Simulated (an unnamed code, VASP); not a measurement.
# Cross-check of TiS2 between VASP and the unnamed code, part 2 of 2

Wanted: the spread between two codes on one cell, functional and k mesh. The cell is taken from a series of runs on this material, whose earlier steps may have relaxed, scaled, displaced or heated it; both programs get it as it stands.

VASP 6.6.1 and the unnamed code.

So far: The starting structure; the unnamed code: zone-centre phonons, PBEsol with D3(BJ).

**3. VASP: zone-centre phonons, PBEsol with D3(BJ)**

Level of this step: PBEsol with D3(BJ), no spin polarisation; plane waves and PAW (S, Ti_sv) (VASP).

The same cell, functional, mesh and smearing now go to VASP, with its own data sets.

Lines of VASP's logs that name or quote its potential files are left out.

INCAR reads:

```
SYSTEM = TiS2
PREC = Accurate
ENCUT = 500
EDIFF = 1E-08
NELM = 120
ISMEAR = 1
SIGMA = 0.2
LREAL = .FALSE.
ALGO = Normal
GGA = PS
IVDW = 12
NBANDS = 18
LASPH = .TRUE.
LORBIT = 11
LWAVE = .FALSE.
LCHARG = .FALSE.
ISIF = 2
IBRION = 6
NFREE = 2
POTIM = 0.015
NSW = 1
GGA_COMPAT = .FALSE.
KPAR = 2
```

POSCAR reads:

```
TiS2
1.0
    3.2977513784      0.0000000000      0.0000000000
   -1.6488756892      2.8559364691      0.0000000000
    0.0000000000      0.0000000000      5.3428729021
S Ti
2 1
Direct
    0.3333333333      0.6666666667      0.2686149881
    0.6666666667      0.3333333333      0.7313850119
    0.0000000000      0.0000000000      0.0000000000
```

KPOINTS reads:

```
Automatic mesh
0
Gamma
15 15 8
0 0 0
```

Potentials, in the order of the species: S and Ti_sv (PBE family, release 64).

Launch:

```console
> mpirun -np 2 vasp_std
```

Numbers of over 12 decimals in the logs are rounded to 6 here.

What it wrote:

```text
[banner, memory and clock lines left out]
running    2 mpi-ranks, on    1 nodes
 distrk:  each k-point on    1 cores,    2 groups
 distr:  one band on    1 cores,    1 groups

 POSCAR found type information on POSCAR S Ti
 POSCAR found :  2 types and       3 ions
|                                                                             |
|               ----> ADVICE to this user running VASP <----                  |
|                                                                             |
|     You enforced a specific xc type in the INCAR file but a different       |
|     [... a line on the potential file left out ...]
|     I HOPE YOU KNOW WHAT YOU ARE DOING!                                     |
|                                                                             |

 LDA part: xc-table for (Slater+PW92), standard interpolation
 POSCAR, INCAR and KPOINTS ok, starting setup
 FFT: planning ... GRIDC
 FFT: planning ... GRID_SOFT
 FFT: planning ... GRID
 WAVECAR not read
 entering main loop
       N       E                     dE             d eps       ncg     rms          rms(c)
DAV:   1     0.204884181577E+03    0.20488E+03   -0.11621E+04  6912   0.134E+03
DAV:   2    -0.328987621901E+01   -0.20817E+03   -0.20266E+03  7250   0.352E+02
DAV:   3    -0.235474128302E+02   -0.20258E+02   -0.19734E+02  9884   0.102E+02
DAV:   4    -0.243262896275E+02   -0.77888E+00   -0.77729E+00  8952   0.188E+01
DAV:   5    -0.243529565217E+02   -0.26667E-01   -0.26660E-01 10312   0.329E+00    0.158E+01
DAV:   6    -0.220926433258E+02    0.22603E+01   -0.28093E+01  8418   0.459E+01    0.101E+01
DAV:   7    -0.213176328257E+02    0.77501E+00   -0.14221E+01  8832   0.285E+01    0.600E+00
DAV:   8    -0.211241429198E+02    0.19349E+00   -0.23647E+00  8278   0.129E+01    0.224E+00
DAV:   9    -0.210889489337E+02    0.35194E-01   -0.29660E-01  8582   0.458E+00    0.642E-01
DAV:  10    -0.210894930507E+02   -0.54412E-03   -0.14472E-02  8040   0.101E+00    0.272E-01
DAV:  11    -0.210901120820E+02   -0.61903E-03   -0.43989E-03  9838   0.496E-01    0.261E-01
DAV:  12    -0.210894164634E+02    0.69562E-03   -0.20714E-03  9326   0.337E-01    0.895E-02
DAV:  13    -0.210893778014E+02    0.38662E-04   -0.29937E-04  8710   0.133E-01    0.262E-02
DAV:  14    -0.210893746394E+02    0.31620E-05   -0.28085E-05  7646   0.343E-02    0.770E-03
DAV:  15    -0.210893745462E+02    0.93221E-07   -0.13012E-06  9952   0.786E-03    0.254E-03
DAV:  16    -0.210893745555E+02   -0.93178E-08   -0.21116E-07  7786   0.427E-03    0.118E-03
DAV:  17    -0.210893745946E+02   -0.39063E-07   -0.48544E-08  7770   0.170E-03    0.742E-04
DAV:  18    -0.210893745867E+02    0.78680E-08   -0.28009E-09  4236   0.526E-04
   1 F= -.22231108E+02 E0= -.22231495E+02  d E =0.116112E-02
[... from here on, the cycles between the ionic steps are left out ...]
   2 F= -.22230576E+02 E0= -.22230962E+02  d E =0.115705E-02
   3 F= -.22230576E+02 E0= -.22230962E+02  d E =0.115704E-02
   4 F= -.22229924E+02 E0= -.22230284E+02  d E =0.108178E-02
   5 F= -.22229716E+02 E0= -.22230135E+02  d E =0.125821E-02
   6 F= -.22230630E+02 E0= -.22231015E+02  d E =0.115632E-02
   7 F= -.22230630E+02 E0= -.22231015E+02  d E =0.115635E-02
   8 F= -.22229257E+02 E0= -.22229651E+02  d E =0.118262E-02
 Finite differences progress:
  Degree of freedom:   4/  4
  Displacement:        1/  2
  Total:               7/  8
 bond charge predicted
       N       E                     dE             d eps       ncg     rms          rms(c)
DAV:   1    -0.210600498477E+02    0.27475E-01   -0.25111E+00  8852   0.367E+01    0.441E-01
DAV:   2    -0.210873767260E+02   -0.27327E-01   -0.30408E-01  6914   0.462E+00    0.207E-01
DAV:   3    -0.210875935052E+02   -0.21678E-03   -0.58054E-03  9018   0.681E-01    0.123E-01
DAV:   4    -0.210875567734E+02    0.36732E-04   -0.12915E-03  8870   0.291E-01    0.813E-02
DAV:   5    -0.210875229362E+02    0.33837E-04   -0.29847E-04  8930   0.143E-01    0.323E-02
DAV:   6    -0.210875248475E+02   -0.19113E-05   -0.17494E-05  8652   0.346E-02    0.207E-02
DAV:   7    -0.210875247233E+02    0.12412E-06   -0.27088E-06  8362   0.123E-02    0.642E-03
DAV:   8    -0.210875247443E+02   -0.20911E-07   -0.71203E-07  8482   0.627E-03    0.149E-03
DAV:   9    -0.210875247302E+02    0.14078E-07   -0.12711E-07  8032   0.276E-03    0.167E-03
DAV:  10    -0.210875247285E+02    0.16994E-08   -0.72706E-09  4326   0.587E-04
   9 F= -.22229257E+02 E0= -.22229651E+02  d E =0.118263E-02
 Finite differences progress:
  Degree of freedom:   4/  4
  Displacement:        2/  2
  Total:               8/  8
```

Parts of OUTCAR (step 3):

```text
ion  position               nearest neighbor table
   1  0.333  0.667  0.269-   3 2.38   3 2.38   3 2.38
   2  0.667  0.333  0.731-   3 2.38   3 2.38   3 2.38
   3  0.000  0.000  0.000-   1 2.38   2 2.38   2 2.38   1 2.38   2 2.38   1 2.38

  LATTYP: Found a hexagonal cell.
 ALAT       =     3.2977513784
 C/A-ratio  =     1.6201563699

 Subroutine GETGRP returns: Found 12 space group operations
 (whereof 12 operations were pure point group operations)

The static configuration has the point symmetry D_3d.

 Found    192 irreducible k-points:

   k-points           NKPTS =    192   k-points in BZ     NKDIM =    192   number of bands    NBANDS=     18

   dimension x,y,z NGX =    24 NGY =   24 NGZ =   40
   dimension x,y,z NGXF=    48 NGYF=   48 NGZF=   80

   ENCUT  =  500.0 eV  36.75 Ry    6.06 a.u.   6.01  6.01  9.74*2*pi/ulx,y,z

   NELECT =      24.0000    total number of electrons

 k-points in reciprocal lattice and weights: Automatic mesh
   0.00000000  0.00000000  0.00000000       0.001
   0.06666667 -0.00000000  0.00000000       0.003
   0.13333333  0.00000000  0.00000000       0.003
   0.20000000  0.00000000  0.00000000       0.003
   0.26666667  0.00000000  0.00000000       0.003
   0.33333333 -0.00000000  0.00000000       0.003
   0.40000000  0.00000000  0.00000000       0.003
   0.46666667 -0.00000000  0.00000000       0.003
   0.06666667  0.06666667  0.00000000       0.003
[...]
0.33333333  0.26666667  0.50000000       0.007
   0.33333333  0.33333333  0.50000000       0.001

 Edisp (eV)   -1.14173

 average (electrostatic) potential at core
       1 -84.3831       2 -84.4314       3 -74.2216

 E-fermi :   6.9013

 k-point     1 :       0.0000    0.0000    0.0000
  band No.  band energies     occupation
    ...
      5      -7.4837      2.00000
      6      -5.2111      2.00000
      7       0.7586      2.00000
      8       4.1580      2.00000
      9       4.1580      2.00000
     10       7.2562     -0.03089
     11       7.2562     -0.03089
     12       7.3788     -0.00377
     13       7.5399     -0.00006
     14       7.5399     -0.00006
    ...

 k-point     2 :       0.0667   -0.0000    0.0000
  band No.  band energies     occupation
    ...
      7       0.8329      2.00000
      8       4.0458      2.00000
      9       4.1780      2.00000
     10       6.6441      2.06985
     11       6.8704      1.25813
     12       7.3128     -0.01322
     13       7.6404     -0.00000
     14       7.8870     -0.00000
     15       7.9571     -0.00000
     16      10.3778     -0.00000
    ...

 k-point     3 :       0.1333    0.0000    0.0000
  band No.  band energies     occupation
    ...
      7       1.0506      2.00000
      8       3.7621      2.00000
      9       4.2307      2.00000
     10       5.6646      2.00000
     11       6.3899      2.00179
     12       7.0358      0.10046
     13       7.5622     -0.00003
     14       8.2410     -0.00000
     15       8.2431     -0.00000
     16      10.4077     -0.00000
    ...

 Edisp (eV)   -1.14173

  Total       0.00340     0.00340     0.03232     0.00000     0.00000     0.00000
  in kB       0.10830     0.10830     1.02904     0.00000     0.00000     0.00000
  external pressure =        0.42 kB  Pullay stress =        0.00 kB

  energy-cutoff  :      500.00
  volume of cell :       50.32
      direct lattice vectors                 reciprocal lattice vectors
     3.297751378  0.000000000  0.000000000     0.303236929  0.175073922  0.000000000
    -1.648875689  2.855936469  0.000000000     0.000000000  0.350147845  0.000000000
     0.000000000  0.000000000  5.342872902     0.000000000  0.000000000  0.187165223

 POSITION                                       TOTAL-FORCE (eV/Angst)
 -----------------------------------------------------------------------------------
     -0.00000      1.90396      1.43518        -0.000000      0.000000     -0.115896
      1.64888      0.95198      3.90770        -0.000000      0.000000     -0.130939
      0.00000      0.00000     -0.01500         0.000000     -0.000000      0.246835
 -----------------------------------------------------------------------------------
    total drift:                                0.000001     -0.000000      0.000351

  FREE ENERGIE OF THE ION-ELECTRON SYSTEM (eV)
  ---------------------------------------------------
  free  energy   TOTEN  =       -22.2292572329 eV

  energy  without entropy=      -22.2304398664  energy(sigma->0) =      -22.22965144

 Eigenvectors and eigenvalues of the dynamical matrix
 ----------------------------------------------------

   1 f  =   12.108966 THz    76.082879 2PiTHz  403.911638 cm-1    50.078638 meV
             X         Y         Z           dx          dy          dz
     -0.000000  1.903958  1.435176     0.000000    0.000000    0.462149
      1.648876  0.951979  3.907697     0.000000    0.000000    0.462149
      0.000000  0.000000  0.000000    -0.000000   -0.000000   -0.756860

   2 f  =   10.582884 THz    66.494223 2PiTHz  353.007021 cm-1    43.767273 meV
             X         Y         Z           dx          dy          dz
     -0.000000  1.903958  1.435176    -0.000000   -0.000000    0.707107
      1.648876  0.951979  3.907697     0.000000    0.000000   -0.707107
      0.000000  0.000000  0.000000     0.000000    0.000000    0.000000

   3 f  =    7.488263 THz    47.050146 2PiTHz  249.781578 cm-1    30.968955 meV
             X         Y         Z           dx          dy          dz
     -0.000000  1.903958  1.435176     0.000002   -0.707107   -0.000000
      1.648876  0.951979  3.907697    -0.000002    0.707107    0.000000
      0.000000  0.000000  0.000000     0.000000    0.000000    0.000000

   4 f  =    7.488263 THz    47.050146 2PiTHz  249.781578 cm-1    30.968955 meV
             X         Y         Z           dx          dy          dz
     -0.000000  1.903958  1.435176    -0.707107   -0.000002   -0.000000
      1.648876  0.951979  3.907697     0.707107    0.000002    0.000000
      0.000000  0.000000  0.000000    -0.000000   -0.000000    0.000000

   5 f  =    6.141705 THz    38.589470 2PiTHz  204.865224 cm-1    25.400039 meV
             X         Y         Z           dx          dy          dz
     -0.000000  1.903958  1.435176     0.000001    0.461641    0.000000
      1.648876  0.951979  3.907697     0.000001    0.461641    0.000000
      0.000000  0.000000  0.000000    -0.000002   -0.757480    0.000000

   6 f  =    6.141705 THz    38.589470 2PiTHz  204.865224 cm-1    25.400039 meV
             X         Y         Z           dx          dy          dz
     -0.000000  1.903958  1.435176    -0.461641    0.000001   -0.000000
      1.648876  0.951979  3.907697    -0.461641    0.000001    0.000000
      0.000000  0.000000  0.000000     0.757480   -0.000002    0.000000

   7 f/i=    0.003563 THz     0.022386 2PiTHz    0.118841 cm-1     0.014734 meV
             X         Y         Z           dx          dy          dz
     -0.000000  1.903958  1.435176    -0.000000    0.000000   -0.535181
      1.648876  0.951979  3.907697    -0.000000    0.000000   -0.535181
      0.000000  0.000000  0.000000    -0.000000    0.000000   -0.653577

   8 f/i=    0.007638 THz     0.047992 2PiTHz    0.254783 cm-1     0.031589 meV
             X         Y         Z           dx          dy          dz
     -0.000000  1.903958  1.435176    -0.016769   -0.535357   -0.000000
      1.648876  0.951979  3.907697    -0.016769   -0.535357   -0.000000
      0.000000  0.000000  0.000000    -0.020440   -0.652538   -0.000000

   9 f/i=    0.007638 THz     0.047992 2PiTHz    0.254783 cm-1     0.031589 meV
             X         Y         Z           dx          dy          dz
     -0.000000  1.903958  1.435176    -0.535357    0.016769    0.000000
      1.648876  0.951979  3.907697    -0.535357    0.016769    0.000000
      0.000000  0.000000  0.000000    -0.652538    0.020440    0.000000

 ELASTIC MODULI CONTR FROM IONIC RELAXATION (kBar)
 Direction    XX          YY          ZZ          XY          YZ          ZX
 --------------------------------------------------------------------------------
 XX        -450.8821   -297.6593   -649.6272     -0.0000    239.4484      0.0000
 YY        -297.6593   -450.8821   -649.6272     -0.0000   -239.4484      0.0000
 ZZ        -649.6272   -649.6272  -1127.5676     -0.0000     -0.0000      0.0000
 XY          -0.0000     -0.0000     -0.0000    -76.6114      0.0000    239.4483
 YZ         239.4484   -239.4484     -0.0000      0.0000   -748.3939     -0.0000
 ZX           0.0000      0.0000      0.0000    239.4483     -0.0000   -748.3937
 --------------------------------------------------------------------------------

 total charge
# of ion       s       p       d       tot
------------------------------------------
    1        1.354   2.358   0.000   3.712
    2        1.354   2.358   0.000   3.712
    3        2.198   6.217   1.895  10.311
--------------------------------------------------
tot          4.906  10.933   1.895  17.734

[... 3 further parts left out ...]
```

CONTCAR:

```
TiS2
   1.00000000000000
     3.2977513784000001    0.0000000000000000    0.0000000000000000
    -1.6488756892000000    2.8559364691000000    0.0000000000000000
     0.0000000000000000    0.0000000000000000    5.3428729020999999
  S               Ti
     2     1
Direct
     0.3333333332999970    0.6666666667000030    0.2686149880999977
     0.6666666667000030    0.3333333332999970    0.7313850119000023
     0.0000000000000000    0.0000000000000000   -0.0028074783501034
```

Levels, forces or a CONTCAR printed for this step are those of its last displaced cell, not of the structure at rest.

**4. Comparison**

Known differences besides the potentials themselves: the cutoff is 420 eV in the unnamed code and 500 eV in VASP; the unnamed code makes its cores anew for this functional, VASP keeps those of its PBE data sets; the unnamed code takes the dispersion share of the force constants at frozen C6 weights, VASP differentiates the full forces; VASP uses finite displacements, the unnamed code perturbation theory. Total energies have different zeros and are not compared.

Both answers:

```tsv
quantity	unnamed code	VASP	difference
optical mode 1 to 2 (cm⁻¹)	205.3	204.9	+0.20 %
optical mode 3 to 4 (cm⁻¹)	249.9	249.8	+0.07 %
optical mode 5 (cm⁻¹)	353.0	353.0	+0.01 %
optical mode 6 (cm⁻¹)	403.0	403.9	-0.23 %
```

Modes are paired by rising frequency, not by their patterns, so a pair may set unlike modes beside each other; they are those without the splitting of longitudinal modes.

**5. Summary of results**

- r.m.s. difference of the optical zone-centre modes, each program's sorted by frequency (zone-centre phonons, PBEsol with D3(BJ)): 0.45 cm⁻¹

**Reading.** The r.m.s. difference of the optical zone-centre modes, each program's sorted by frequency is 0.45 cm⁻¹ (zone-centre phonons, PBEsol with D3(BJ)). How closely two codes agree says nothing of how well the functional describes the real material.

[Lines on the potential files, build, host, timing and source positions are cut from VASP's logs without a mark.]

[Logs are printed without paths, hosts, clocks, repeated set-up lines and the standing remarks that a program may print on its own settings, such as how far it seeks lower states.]

[Hosts, paths, dates, database ids (printed as entryN), source tags and the programs' standing remarks are cut or masked in the printed files.]

[VASP runs that did not converge can be left out without a line of their own.]
